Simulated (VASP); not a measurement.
# HfW2 (Fd-3m) in VASP: single point with r2SCAN

Aim: the single point of HfW2 with r2SCAN.

Program: VASP 6.6.1. These are calculated values, not measurements. Logs are shortened: lines on timing, memory, paths and dates and some standing lists are left out, and cuts for length are marked.

**1. The cell of the first run**

It takes space group Fd-3m (No. 227, cubic). The conventional cell has a = 7.638 Å, b = 7.638 Å, c = 7.638 Å, α = 90.00°, β = 90.00°, γ = 90.00°. W (site symmetry -3m) has 6 W at 2.70 Å and 6 Hf at 3.17 Å within 3.6 Å. Within 4.2 Å of Hf (site symmetry -43m) lie 12 W at 3.17 Å and 4 Hf at 3.31 Å.

**2. Single point, r2SCAN**

POSCAR

```
HfW2
1.0
    0.0000000000      3.8189460000      3.8189460000
    3.8189460000      0.0000000000      3.8189460000
    3.8189460000      3.8189460000      0.0000000000
W Hf
4 2
Direct
    0.6250000000      0.6250000000      0.6250000000
    0.1250000000      0.6250000000      0.6250000000
    0.6250000000      0.6250000000      0.1250000000
    0.6250000000      0.1250000000      0.6250000000
    0.0000000000      0.0000000000      0.0000000000
    0.2500000000      0.2500000000      0.2500000000
```

INCAR.step1

```
PREC = Accurate
ENCUT = 520
ISMEAR = 1
SIGMA = 0.0287
LREAL = F
LASPH = T
NELM = 100
NBANDS = 47
GGA = PE
ALGO = Normal
EDIFF = 1E-4
LWAVE = T
LCHARG = F
```

INCAR.step2

```
PREC = Accurate
ENCUT = 520
EDIFF = 1E-6
ISMEAR = 1
SIGMA = 0.0287
LREAL = F
LASPH = T
NELM = 100
ALGO = Normal
ISIF = 2
LWAVE = F
LCHARG = T
METAGGA = R2SCAN
LMIXTAU = T
LELF = T
LVHAR = T
NBANDS = 47
ISTART = 1
```

KPOINTS

```
regular mesh
0
Gamma
  6 6 6
```

Potentials or basis: VASP PAW PBE potentials, release 64 (W_sv, Hf_pv).

Run with:

```
cat potpaw_PBE.64/W_sv/POTCAR potpaw_PBE.64/Hf_pv/POTCAR > POTCAR
cp INCAR.step1 INCAR
mpirun -np 1 vasp_std > vasp.out
cp INCAR.step2 INCAR
mpirun -np 1 vasp_std > vasp.out
```

OUTCAR:

```text
PREC = Accurate
   ENCUT = 520
   EDIFF = 1E-6
   ISMEAR = 1
   LREAL = F
   LASPH = T
   NELM = 100
   ISIF = 2
   METAGGA = R2SCAN
   ISTART = 1

 ion  position               nearest neighbor table
   1  0.625  0.625  0.625-   2 2.70   3 2.70   4 2.70   3 2.70   4 2.70   2 2.70   6 3.17   5 3.17
                             6 3.17   5 3.17   6 3.17   5 3.17
   2  0.125  0.625  0.625-   1 2.70   3 2.70   4 2.70   1 2.70   3 2.70   4 2.70   5 3.17   6 3.17
                             5 3.17   5 3.17   6 3.17   6 3.17
   3  0.625  0.625  0.125-   1 2.70   1 2.70   2 2.70   4 2.70   4 2.70   2 2.70   6 3.17   5 3.17
                             6 3.17   5 3.17   6 3.17   5 3.17
   4  0.625  0.125  0.625-   1 2.70   3 2.70   1 2.70   2 2.70   3 2.70   2 2.70   5 3.17   6 3.17
                             5 3.17   6 3.17   6 3.17   5 3.17
   5  0.000  0.000  0.000-   1 3.17   3 3.17   4 3.17   1 3.17   2 3.17   3 3.17   1 3.17   2 3.17
                             4 3.17   2 3.17   3 3.17   4 3.17   6 3.31   6 3.31   6 3.31   6 3.31
   6  0.250  0.250  0.250-   2 3.17   3 3.17   4 3.17   1 3.17   2 3.17   4 3.17   1 3.17   2 3.17
                             3 3.17   1 3.17   3 3.17   4 3.17   5 3.31   5 3.31   5 3.31   5 3.31

  LATTYP: Found a face centered cubic cell.
 ALAT       =     7.6378920000

  Lattice vectors:

 A1 = (   0.0000000000,   3.8189460000,   3.8189460000)
 A2 = (   3.8189460000,   0.0000000000,   3.8189460000)
 A3 = (   3.8189460000,   3.8189460000,   0.0000000000)

Analysis of symmetry for initial positions (statically):
=====================================================================
 Subroutine PRICEL returns:
 Original cell was already a primitive cell.

 Routine SETGRP: Setting up the symmetry group for a
 face centered cubic supercell.

 Subroutine GETGRP returns: Found 48 space group operations
 (whereof 24 operations were pure point group operations)
 out of a pool of 48 trial point group operations.

The static configuration has the point symmetry T_d .
 The point group associated with its full space group is O_h .

Analysis of symmetry for dynamics (positions and initial velocities):
=====================================================================
 Subroutine PRICEL returns:
 Original cell was already a primitive cell.

 Routine SETGRP: Setting up the symmetry group for a
 face centered cubic supercell.

 Subroutine GETGRP returns: Found 48 space group operations
 (whereof 24 operations were pure point group operations)
 out of a pool of 48 trial point group operations.

The dynamic configuration has the point symmetry T_d .
 The point group associated with its full space group is O_h .

 Subroutine INISYM returns: Found 48 space group operations
 (whereof 24 operations are pure point group operations),
 and found     1 'primitive' translations

----------------------------------------------------------------------------------------

                                     Primitive cell

  volume of cell :     111.3937

  direct lattice vectors                    reciprocal lattice vectors
     0.000000000  3.818946000  3.818946000    -0.130926177  0.130926177  0.130926177
     3.818946000  0.000000000  3.818946000     0.130926177 -0.130926177  0.130926177
     3.818946000  3.818946000  0.000000000     0.130926177  0.130926177 -0.130926177

  length of vectors
     5.400805227  5.400805227  5.400805227     0.226770791  0.226770791  0.226770791

  position of ions in fractional coordinates (direct lattice)
     0.625000000  0.625000000  0.625000000
     0.125000000  0.625000000  0.625000000
     0.625000000  0.625000000  0.125000000
     0.625000000  0.125000000  0.625000000
     0.000000000  0.000000000  0.000000000
     0.250000000  0.250000000  0.250000000

  ion indices of the primitive-cell ions
   primitive index   ion index
                 1           1
                 2           2
                 3           3
                 4           4
                 5           5
                 6           6

----------------------------------------------------------------------------------------

 KPOINTS: regular mesh

Automatic generation of k-mesh.
 Grid dimensions read from file:
 generate k-points for:    6    6    6

 Generating k-lattice:

  Cartesian coordinates                     Fractional coordinates (reciprocal lattice)
    -0.021821030  0.021821030  0.021821030     0.166666667  0.000000000  0.000000000
     0.021821030 -0.021821030  0.021821030     0.000000000  0.166666667  0.000000000
     0.021821030  0.021821030 -0.021821030     0.000000000  0.000000000  0.166666667

  Length of vectors
     0.037795132  0.037795132  0.037795132

  Shift w.r.t. Gamma in fractional coordinates (k-lattice)
     0.000000000  0.000000000  0.000000000

 Subroutine IBZKPT returns following result:
 ===========================================

 Found     16 irreducible k-points:

 Following reciprocal coordinates:
            Coordinates               Weight
  0.000000  0.000000  0.000000      1.000000
  0.166667  0.000000  0.000000      8.000000
  0.333333  0.000000  0.000000      8.000000
  0.500000  0.000000  0.000000      4.000000
  0.166667  0.166667  0.000000      6.000000
  0.333333  0.166667  0.000000     24.000000
[... 8 lines left out ...]
 -0.333333  0.333333  0.166667     24.000000
 -0.333333  0.500000  0.166667     12.000000
   k-points           NKPTS =     16   k-points in BZ     NKDIM =     16   number of bands    NBANDS=     47
   number of dos      NEDOS =    301   number of ions     NIONS =      6
   total plane-waves  NPLWV =  64000
   dimension x,y,z NGX =    40 NGY =   40 NGZ =   40
   dimension x,y,z NGXF=    80 NGYF=   80 NGZF=   80
   ions per type =               4   2
   NGX,Y,Z   is equivalent  to a cutoff of  12.31, 12.31, 12.31 a.u.
   NGXF,Y,Z  is equivalent  to a cutoff of  24.63, 24.63, 24.63 a.u.
 SYSTEM =  unknown system
   PREC   = accura    normal or accurate (medium, high low for compatibility)
   ISTART =      1    job   : 0-new  1-cont  2-samecut
   ICHARG =      0    charge: 1-file 2-atom 10-const
   ISPIN  =      1    spin polarized calculation?
   LNONCOLLINEAR =      F non collinear calculations
   LSORBIT =      F    spin-orbit coupling
   LASPH  =      T    aspherical Exc in radial PAW
   ENCUT  =  520.0 eV  38.22 Ry    6.18 a.u.  10.04 10.04 10.04*2*pi/ulx,y,z
   NELM   =    100;   NELMIN=  2; NELMDL=  0     # of ELM steps
   EDIFF  = 0.1E-05   stopping-criterion for ELM
   LREAL  =      F    real-space projection
   EDIFFG = 0.1E-04   stopping-criterion for IOM
   NSW    =      0    number of steps for IOM
   IBRION =     -1    ionic relax: 0-MD 1-quasi-New 2-CG
   NFREE  =      0    steps in history (QN), initial steepest desc. (CG)
   ISIF   =      2    stress and relaxation
   ISYM   =      2    0-nonsym 1-usesym 2-fastsym
   POTIM  = 0.5000    time-step for ionic-motion
   TEBEG  =    0.0;   TEEND  =   0.0 temperature during run
   PSTRESS=    0.0 pullay stress
   NELECT =      76.0000    total number of electrons
   NUPDOWN=      -1.0000    fix difference up-down
   EMIN   =  10.00;   EMAX   =-10.00  energy-range for DOS
   EFERMI =   0.00;   METHOD = LEGACY
   ISMEAR =     1;   SIGMA  =   0.03  broadening in eV -4-tet -1-fermi 0-gaus
   EFERMI_NEDOS =   21; number of points for ismear=-14 and -15
   IALGO  =     38    algorithm
   IMIX   =      4    mixing-type and parameters
     AMIX     =   0.40;   BMIX     =  1.00
     AMIX_MAG =   1.60;   BMIX_MAG =  1.00
  volume/ion in A,a.u.               =      18.57       125.29
  Fermi-wavevector in a.u.,A,eV,Ry     =   1.441205  2.723483 28.260289  2.077073
  Thomas-Fermi vector in A             =   2.559864
   LORBIT       =      0    0 simple, 1 ext, 2 COOP (PROOUT), +10 PAW based schemes
   METAGGA = R2SCAN    functional components
   LHFCALC =     F    Hartree Fock is set to
   AEXX    =    0.0000 exact exchange contribution
   IVDW    =     0    specifies the selected vdW correction
   LEPSILON=     F    determine dielectric tensor
   LRPA    =     F    only Hartree local field effects (RPA)
 non-spin polarized calculation
 Methfessel and Paxton  Order N= 1 SIGMA  =   0.03
  energy-cutoff  :      520.00
  volume of cell :      111.39
 maximum number of plane-waves:      3024
   NGX = 21   NGY = 21   NGZ = 21

 number of electron      76.0000005 magnetization

 Free energy of the ion-electron system (eV)
  ---------------------------------------------------
  ext. energy  EPLUGINS =         0.00000000
  ---------------------------------------------------
  free energy    TOTEN  =      -296.71643187 eV

  energy without entropy =     -296.71607943  energy(sigma->0) =     -296.71631439

 E-fermi :   7.7303     XC(G=0): -13.6272

 val. band max:        7.7290045464   @ k =   0.0000   0.0000   0.0000
 cond. band min:       7.7500490751   @ k =  -0.3333   0.3333   0.1667
 fundamental gap:      0.0210445287
 Fermi energy:         7.7302613131

 k-point     1 :       0.0000    0.0000    0.0000
  band No.  band energies     occupation
      1     -67.7695      2.00000
      2     -67.6105      2.00000
      3     -67.6105      2.00000
      4     -67.6105      2.00000
      5     -32.3875      2.00000
      6     -31.6666      2.00000
[... 39 lines left out ...]
     46      10.3802      0.00000
     47      11.9788      0.00000

 k-point     2 :       0.1667    0.0000    0.0000
  band No.  band energies     occupation
      1     -67.7617      2.00000
      2     -67.6184      2.00000
      3     -67.6105      2.00000
      4     -67.6105      2.00000
      5     -32.3215      2.00000
      6     -31.6458      2.00000
[... 39 lines left out ...]
     46      10.4373      0.00000
     47      11.9274      0.00000

 k-point     3 :       0.3333    0.0000    0.0000
  band No.  band energies     occupation
      1     -67.7428      2.00000
      2     -67.6377      2.00000
      3     -67.6105      2.00000
      4     -67.6105      2.00000
      5     -32.1772      2.00000
      6     -31.5844      2.00000
[... 639 lines left out ...]
     46      11.1458      0.00000
     47      11.3537      0.00000

 k-point    16 :      -0.3333    0.5000    0.1667
  band No.  band energies     occupation
      1     -67.6904      2.00000
      2     -67.6904      2.00000
      3     -67.6105      2.00000
      4     -67.6105      2.00000
      5     -31.7741      2.00000
      6     -31.7741      2.00000
[... 39 lines left out ...]
     46      11.1245      0.00000
     47      11.4783      0.00000

------------------------ aborting loop because EDIFF is reached ----------------------------------------

  FORCE on cell =-STRESS in cart. coord.  units (eV):
  Direction    XX          YY          ZZ          XY          YZ          ZX
  --------------------------------------------------------------------------------------
  -------------------------------------------------------------------------------------
  Total       -3.1494648     -3.1494648     -3.1494648     -0.0000000     -0.0000000     -0.0000000
  in kB      -45.2988095    -45.2988095    -45.2988095     -0.0000000     -0.0000000     -0.0000000
  external PRESSURE =     -45.2988095 kB  Pullay stress =       0.0000000 kB

 VOLUME and BASIS-vectors are now :
 -----------------------------------------------------------------------------
  energy-cutoff  :      520.00
  volume of cell :      111.39
      direct lattice vectors                 reciprocal lattice vectors
     0.000000000  3.818946000  3.818946000    -0.130926177  0.130926177  0.130926177
     3.818946000  0.000000000  3.818946000     0.130926177 -0.130926177  0.130926177
     3.818946000  3.818946000  0.000000000     0.130926177  0.130926177 -0.130926177

 POSITION                                       TOTAL-FORCE (eV/Angst)
 -----------------------------------------------------------------------------------
      4.77368      4.77368      4.77368        -0.000000      0.000000      0.000000
      4.77368      2.86421      2.86421        -0.000000      0.000000      0.000000
      2.86421      2.86421      4.77368        -0.000000      0.000000      0.000000
      2.86421      4.77368      2.86421        -0.000000      0.000000      0.000000
      0.00000      0.00000      0.00000        -0.000000     -0.000000      0.000000
      1.90947      1.90947      1.90947         0.000000      0.000000     -0.000000
 -----------------------------------------------------------------------------------
    total drift:                                0.000000      0.000000      0.000000

  FREE ENERGIE OF THE ION-ELECTRON SYSTEM (eV)
  ---------------------------------------------------
  free  energy   TOTEN  =      -296.7164318681 eV

  energy  without entropy=     -296.7160794269  energy(sigma->0) =     -296.71631439
```

Wall time 11 min (1 thread of Oxide Virtual Turin-like, shared host); peak memory 0.25 GiB.

What came out:

```
Free energy            : -296.7164 eV
Pressure               : -4.5 GPa
Band gap on the k mesh : zero (bands 38 and 39 overlap by 1.82 eV)
```

Caveat: the cell stands under tension; the PAW data sets were made with another functional, which shifts forces and pressure a little; spin-orbit coupling is left out, which moves the levels of the heavy elements.

The gap in the log of VASP goes by the Fermi energy; the results here count the filled bands.